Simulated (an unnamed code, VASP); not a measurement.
# LiPS3: VASP beside the unnamed code, part 2 of 2

One calculation is typed for both programs; each brings its own data sets. How far apart do they land? The cell is taken from a series of runs on this material, whose earlier steps may have relaxed, scaled, displaced or heated it; both programs get it as it stands.

VASP 6.6.1 and the unnamed code.

So far. Step 2 (VASP: single point, HSE06): The k-mesh is coarse for exact exchange; levels may shift by about 0.1 eV on a finer one.

### Step 3. The unnamed code: single point, HSE06

Level of this step: the unnamed code beside VASP: Kohn-Sham DFT, plane waves, HSE06 (unnamed code).

The unnamed code runs on its PAW soft_1 files.

The same cell, functional and mesh now go to the unnamed code, which takes its cutoff from its data sets.

input.yaml reads:

```yaml
crystal:
  lattice:
    - [5.5578, -3.5035, 0.0]
    - [5.5578, 3.5035, 0.0]
    - [-3.7957895619, 0.0, 5.3074392707]
  atoms:
    - { symbol: Li, position: [0.7591184309, 0.2408815691, 0.0] }
    - { symbol: Li, position: [0.2408815691, 0.7591184309, 0.0] }
    - { symbol: P, position: [0.1535229576, 0.1535229576, 0.5780140654] }
    - { symbol: P, position: [0.8464770424, 0.8464770424, 0.4219859346] }
    - { symbol: S, position: [0.2240344925, 0.7759655075, 0.5] }
    - { symbol: S, position: [0.7759655075, 0.2240344925, 0.5] }
    - { symbol: S, position: [0.197106774, 0.197106774, 0.3187113102] }
    - { symbol: S, position: [0.802893226, 0.802893226, 0.6812886898] }
    - { symbol: S, position: [0.3227742362, 0.3227742362, 0.940813349] }
    - { symbol: S, position: [0.6772257638, 0.6772257638, 0.059186651] }
kpoints:
  mp_grid: { grid: [2, 2, 4] }
  band_path:
    path:
      - [0.0, 0.0, 0.0]
      - [-0.400156, 0.400156, 0.0]
      - [-0.599844, -0.400156, 0.0]
      - [-0.5, -0.5, 0.0]
      - [-0.5, -0.5, 0.5]
      - [-0.74864416, -0.25135584, 0.5]
      - [-0.25135584, 0.25135584, 0.5]
      - [0.0, 0.0, 0.5]
      - [-0.1, -0.1, 0.0]
    npoints: 1
hamiltonian:
  xc: hse06
  pseudopotentials: { kind: paw, paw: { folder: soft_1 } }
scf:
  occupations: { method: fixed }
  n_extra_bands: 7
output:
  eigenvalues: true
  write_density: true
  write_potential: true
  elf: true
  volumetric_format: npy
```

Launch:

```console
$ dft run input.yaml --threads 2 --pin off --max-ram 92160MiB --backend cuda --events-out ev --progress --plain --runs-dir out --devices 1 --max-vram 13GiB
```

Numbers of over 12 decimals in the logs are rounded to 6 here.

The program printed:

```text
scf.n_extra_bands = 7 over 26 filled bands (N_el = 52.0): the run solves 33 bands
GPUs: using 1 of 1 available (devices: 1).
Engine: dft, x86_64-unknown-linux-gnu
Pseudopotentials: kind: paw
Pseudopotential: Li, paw, valence charge 3, recommended cutoff 420 eV (normal), soft_1/Li.paw
Pseudopotential: P, paw, valence charge 5, recommended cutoff 420 eV (normal), soft_1/P.paw
Pseudopotential: S, paw, valence charge 6, recommended cutoff 420 eV (normal), soft_1/S.paw
Functional definition: HSE06
  parameter a = 0.25
  parameter omega = 0.11/bohr
  exchange = pbe_x - a*pbe_x_sr(omega) + a*exact_x_sr(omega)
  correlation = pbe_c
davidson cushion auto → on  (no smearing: the cushion is to keep the highest requested band from converging to the state above it; pin scf.eigensolver.cushion to override)
device memory: the entry about to start is reckoned to put 1.8 GiB on a device that reports 53.3 GiB free (of which the cap on the GPU budget leaves the run 13.0 GiB)
GPU FFT provider: cuFFT
GPU libraries: cuBLAS 13.8.2, cuFFT 12.4.0, cuSOLVER 12.3.4
Crystal: 10 atoms, lattice volume = 206.690 Å³
Basis set: ecut = 420 eV, 3981 PW (Γ)
Bands: 33, of which v1, the nominal top of the filled ones, is band 26 counted from 1 (25 counted from 0)
Symmetry: 4 space group operations
Space group: C2/m (ITA 12), of the structure as read, at distance tolerance 5.9e-5 Å
k-points: 9 of 16
Non-local potential: Li, projectors of the file, l = 0: 3, l = 1: 2, l = 2: 1
Non-local potential: P, projectors of the file, l = 0: 2, l = 1: 2, l = 2: 1
Non-local potential: S, projectors of the file, l = 0: 2, l = 1: 2, l = 2: 1
PAW form: soft (Blöchl's): semilocal exchange-correlation on the pseudo side does not see the compensation charge
PAW frozen core: P, regenerated for the run's functional, and the local potential with it (the file was generated under x = pbe(κ = 0.804, μ = 0.219515), c = pbe(β = 0.066725))
PAW frozen core: S, regenerated for the run's functional, and the local potential with it (the file was generated under x = pbe(κ = 0.804, μ = 0.219515), c = pbe(β = 0.066725))
PAW one-centre angular grid: Li, 110 points (default); XC on 160 Gauss nodes
PAW one-centre angular grid: P, 110 points (default); XC on 64 Gauss nodes
PAW one-centre angular grid: S, 110 points (default); XC on 64 Gauss nodes
Initial density: superposition of atomic densities (chi_scale 0.1, normalization cell, long waves kept (reshape's long-wave potential 0.03 eV rms))
Initial wavefunctions: pseudopotential atomic-orbital guess
GPU buffer pool allocated for 91125 grid points (all kernels)
GPU transforms: local potential and band sums: pruned to the plane-wave sphere, on 45×45×45
Functional: x = pbe(κ = 0.804, μ = 0.219515), c = pbe(β = 0.066725), warm-up for x = pbe(κ = 0.804, μ = 0.219515) + 0.25 (exact − pbe) at short range (hse, ω = 0.207870 Å⁻¹), c = pbe(β = 0.066725); HSE06 as pw.x's `hse` composes it (authors' and Libxc's form: `xc: wpbeh`)
SCF iter   1: F=—  HF=-7340.466359 eV  |F-HF|=—  |Δ(HF+E_count)|=         —  Δρ=4.43e-2  dr2=6.13e0  ethr=1.00e-1  ⟨swp⟩=5.3  Hψ=1046  notcnv=0
preconditioner: auto → none  [insulator: Δε(μ)=2.623 eV  Ē_g=9.807 eV  n_scr=34 (ndim 8)  ℏωp=17.9 eV  f_vac=0.000]
SCF iter   2: F=—  HF=-7339.101675 eV  |F-HF|=—  |Δ(HF+E_count)|=    1.36e0  Δρ=2.24e-2  dr2=1.64e0  ethr=1.18e-2  ⟨swp⟩=4.2  Hψ=873  notcnv=0
SCF iter   3: F=—  HF=-7338.816015 eV  |F-HF|=—  |Δ(HF+E_count)|=   2.86e-1  Δρ=1.18e-2  dr2=3.51e-1  ethr=3.15e-3  ⟨swp⟩=3.4  Hψ=823  notcnv=0
SCF iter   4: F=—  HF=-7338.765124 eV  |F-HF|=—  |Δ(HF+E_count)|=   5.09e-2  Δρ=5.33e-3  dr2=5.52e-2  ethr=6.75e-4  ⟨swp⟩=3.0  Hψ=720  notcnv=0
iter 5 solved again at ethr=7.54e-6 eV; its pass at ethr=1.06e-4 eV (dr2=3.92e-3 eV) is discarded
SCF iter   5: F=—  HF=-7338.759000 eV  |F-HF|=—  |Δ(HF+E_count)|=   6.12e-3  Δρ=1.53e-3  dr2=3.79e-3  ethr=7.54e-6  ⟨swp⟩=3.6  Hψ=1476  notcnv=0
SCF iter   6: F=-7338.759275 eV  HF=-7338.759173 eV  |F-HF|=1.02e-4  |Δ(HF+E_count)|=   1.73e-4  Δρ=3.67e-4  dr2=1.94e-4  ethr=7.29e-6  ⟨swp⟩=3.1  Hψ=728  notcnv=0
SCF 1 stopped early in 6 iterations: F = -7338.759275 eV  dr2 = 1.94e-4
  greatest PAW one-centre occupation: 1.000 electrons in one spin orbital (limit 2), on the Li atom at site 1 (counted from 0), in its partial waves of l = 0
device memory: the entry about to start is reckoned to put 2.3 GiB on a device that reports 50.9 GiB free (of which the cap on the GPU budget leaves the run 13.0 GiB)
GPU FFT provider: cuFFT
GPU libraries: cuBLAS 13.8.2, cuFFT 12.4.0, cuSOLVER 12.3.4
Initial density: handed on by an earlier stage of this run
Initial wavefunctions: those handed on with the density
GPU buffer pool allocated for 91125 grid points (all kernels)
GPU transforms: local potential and band sums: pruned to the plane-wave sphere, on 45×45×45
Functional: x = pbe(κ = 0.804, μ = 0.219515) + 0.25 (exact − pbe) at short range (hse, ω = 0.207870 Å⁻¹), c = pbe(β = 0.066725); HSE06 as pw.x's `hse` composes it (authors' and Libxc's form: `xc: wpbeh`)
Exchange kernel: α = 0.2500, screened, ω = 0.2079 Å⁻¹, Wigner–Seitz truncation, v(0) = 1012.7944 eV·Å³, q-mesh 2×2×4, nearest image of the exchange supercell L = 13.14 Å, pair-density grid 24×24×24, without the augmentation charges, whose exchange is taken in its separable form by FFT convolution over the k-point mesh (sized by the pseudopotential files, 40×40×36 at the most), smooth part of the exact exchange by density-matrix convolution in up to 2.26 GiB of GPU memory as planned if the GPU has room (build and FFT work areas not counted)
Frozen-core exchange: fock
SCF iter   1: F=—  HF=-7343.185908 eV  |F-HF|=—  |Δ(HF+E_count)|=         —  Δρ=4.69e-3  dr2=6.78e-2  ethr=3.73e-6  ⟨swp⟩=8.3  Hψ=1644  notcnv=0
preconditioner: auto → none  [insulator: Δε(μ)=2.833 eV  Ē_g=11.153 eV  n_scr=34 (ndim 8)  ℏωp=17.9 eV  f_vac=0.000]
SCF iter   2: F=—  HF=-7343.165500 eV  |F-HF|=—  |Δ(HF+E_count)|=   2.04e-2  Δρ=1.05e-3  dr2=4.28e-3  ethr=3.73e-6  ⟨swp⟩=5.0  Hψ=1209  notcnv=0
SCF iter   3: F=—  HF=-7343.182876 eV  |F-HF|=—  |Δ(HF+E_count)|=   1.74e-2  Δρ=7.71e-4  dr2=1.32e-3  ethr=3.73e-6  ⟨swp⟩=4.1  Hψ=1006  notcnv=0
SCF iter   4: F=—  HF=-7343.182446 eV  |F-HF|=—  |Δ(HF+E_count)|=   4.30e-4  Δρ=9.91e-5  dr2=7.50e-5  ethr=2.42e-6  ⟨swp⟩=3.0  Hψ=755  notcnv=0
SCF iter   5: F=—  HF=-7343.182967 eV  |F-HF|=—  |Δ(HF+E_count)|=   5.21e-4  Δρ=1.47e-4  dr2=3.76e-5  ethr=4.24e-8  ⟨swp⟩=5.3  Hψ=1164  notcnv=0
SCF iter   6: F=-7343.182954 eV  HF=-7343.182954 eV  |F-HF|=7.71e-8  |Δ(HF+E_count)|=   1.30e-5  Δρ=1.59e-5  dr2=1.58e-6  ethr=4.24e-8  ⟨swp⟩=3.2  Hψ=847  notcnv=0
SCF 2 stopped early in 6 iterations: F = -7343.182954 eV  dr2 = 1.58e-6
  greatest PAW one-centre occupation: 0.999 electrons in one spin orbital (limit 2), on the Li atom at site 1 (counted from 0), in its partial waves of l = 0
hybrid outer 1: dexx = +2.162e-2 eV, tail = 1.71e-5 eV
GPU FFT provider: cuFFT
GPU libraries: cuBLAS 13.8.2, cuFFT 12.4.0, cuSOLVER 12.3.4
GPU buffer pool allocated for 91125 grid points (all kernels)
GPU transforms: local potential and band sums: pruned to the plane-wave sphere, on 45×45×45
Exchange kernel: α = 0.2500, screened, ω = 0.2079 Å⁻¹, Wigner–Seitz truncation, v(0) = 1012.7944 eV·Å³, q-mesh 2×2×4, nearest image of the exchange supercell L = 13.14 Å, pair-density grid 24×24×24, without the augmentation charges, whose exchange is taken in its separable form by FFT convolution over the k-point mesh (sized by the pseudopotential files, 40×40×36 at the most), smooth part of the exact exchange by density-matrix convolution in up to 2.26 GiB of GPU memory as planned if the GPU has room (build and FFT work areas not counted)
Frozen-core exchange: fock
SCF iter   1: F=—  HF=-7343.182798 eV  |F-HF|=—  |Δ(HF+E_count)|=         —  Δρ=2.30e-5  dr2=1.19e-6  ethr=1.65e-7  ⟨swp⟩=3.9  Hψ=706  notcnv=0
preconditioner: auto → none  [insulator: Δε(μ)=2.788 eV  Ē_g=11.149 eV  n_scr=34 (ndim 8)  ℏωp=17.9 eV  f_vac=0.001]
iter 2 solved again at ethr=7.52e-11 eV; its pass at ethr=1.81e-9 eV (dr2=3.91e-8 eV) is discarded
SCF iter   2: F=-7343.182798 eV  HF=-7343.182798 eV  |F-HF|=8.57e-9  |Δ(HF+E_count)|=   1.59e-7  Δρ=6.99e-6  dr2=9.67e-8  ethr=7.52e-11  ⟨swp⟩=2.9  Hψ=1681  notcnv=0
SCF 3 converged in 2 iterations: F = -7343.182798 eV  dr2 = 9.67e-8
hybrid outer 2: dexx = +3.881e-7 eV, tail = 2.04e-7 eV, Δε = 7.16e-4 eV (about 9.28e-5 eV left of the loop's levels)
device memory: the entry about to start is reckoned to put 1.0 GiB on a device that reports 49.2 GiB free (of which the cap on the GPU budget leaves the run 13.0 GiB)
NSCF: frozen V_eff on 9 k-points
hybrid SCF converged: 2 outer / 8 inner (+6 warm-up), last move |dexx| = 3.88e-7 eV, tail = 2.04e-7 eV
Stability not checked: this state was not tested for a lower state beside it, because the functional holds exact exchange (a hybrid, or Hartree-Fock), whose exchange loop this test does not read (fock_operator; see scf.lower_state_search)
Free energy (F): -7343.182798 eV
Frozen-core exchange: fock
Harris-Foulkes:  -7343.182798 eV  (|F-HF|=8.57e-9)
Internal energy: -7343.182798 eV  (E = F + TS)
E sigma→0 (E₀):  -7343.182798 eV
Fermi energy:    3.139585 eV
--- Per-component energies (eV) ---
  E_band       = -330.322121
  E_kinetic    = 808.504803
  E_local      = -1398.678538  (includes V_loc(G=0)·N_el)
  E_nonlocal   = 227.070054
  E_hartree    = 426.175609
  E_xc         = -563.566556
  E_vxc        = -518.770328  (∫ρ·V_xc dr)
  E_exx        = -107.179030  (= α·E_x^exact, valence–valence)
  E_paw        = -4845.993956  (= ΣΔE_a)
  E_vpaw       = -86.441790  (= ΣTr[D̂ρ^β])
  E_aug_tail   = 0.000511  (compensation charges beyond the density's cutoff)
  E_ewald      = -1888.804300
  E_core_change = -0.711395  (= ΣΔE_core)
  E_smearing   = -0.000000  (= −TS)
  E_closure    = 0.000000  (closes the sum)
  Σ components = -7343.182798   (vs F -7343.182798, Δ=0.00e0)
--- Band table (eV; the first three rows and the last of 9) ---
  k-point 0: bands = [... 22 lower, 2.3362, 2.6412, 2.7625, 3.1396, 6.3110, 6.8399, 7.3073, 8.0988, ... 3 higher]
  k-point 1: bands = [... 22 lower, 2.4299, 2.5614, 2.6980, 2.7110, 6.0562, 6.9565, 7.0545, 8.0366, ... 3 higher]
  k-point 2: bands = [... 22 lower, 2.3690, 2.3817, 2.4071, 2.4404, 5.9274, 6.8341, 6.9594, 8.2206, ... 3 higher]
  k-point 8: bands = [... 22 lower, 2.3925, 2.4005, 2.4638, 2.5874, 6.6906, 6.9905, 7.7307, 8.0438, ... 3 higher]
```

It took 31 s on 1 × NVIDIA H100 80GB HBM3 (shared by up to 6 runs) with 2 threads of AMD EPYC 7R13 (Zen 3), shared host; peak memory 1.1 GiB.

In the SCF lines HF is the Harris–Foulkes energy and dr2 the Hartree energy of the density residual, in eV; the loop may stop once dr2 is under the threshold and the program's other checks hold. Hψ counts applications of the Hamiltonian.

### Step 4. Differences

Known differences besides the potentials themselves: exact exchange at q = 0 is treated differently, which shows on coarse meshes; VASP keeps PBE cores, the unnamed code makes them for the functional; fixed occupations in the unnamed code, narrow Gaussian smearing in VASP; the cutoff is 420 eV in the unnamed code and 650 eV in VASP; VASP takes a coarser grid for exact exchange (PRECFOCK = Fast). Total energies have different zeros and are not compared.

Both answers:

```tsv
quantity	unnamed code	VASP	difference
gap on the k mesh (eV)	2.788	2.787	+0.001
```

A gap on the mesh is an upper bound, since the band edges may lie between its points.

### Step 5. Summary of results

```yaml
difference_in_gap_on_the_k_mesh_single_point_hse06: 0.0011 eV
```

**Reading.** The difference in gap on the k mesh is 0.0011 eV (single point, HSE06), within the 0.08 eV picked in this series as the mark of a large difference. How closely two codes agree says nothing of how well the functional describes the real material.

[Lines on the potential files, build, host, timing and source positions are cut from VASP's logs without a mark.]

[Logs are printed without paths, hosts, clocks, repeated set-up lines and the standing remarks that a program may print on its own settings, such as how far it seeks lower states.]

[Hosts, paths, dates, database ids (printed as entryN), source tags and the programs' standing remarks are cut or masked in the printed files.]

[VASP runs that did not converge can be left out without a line of their own.]
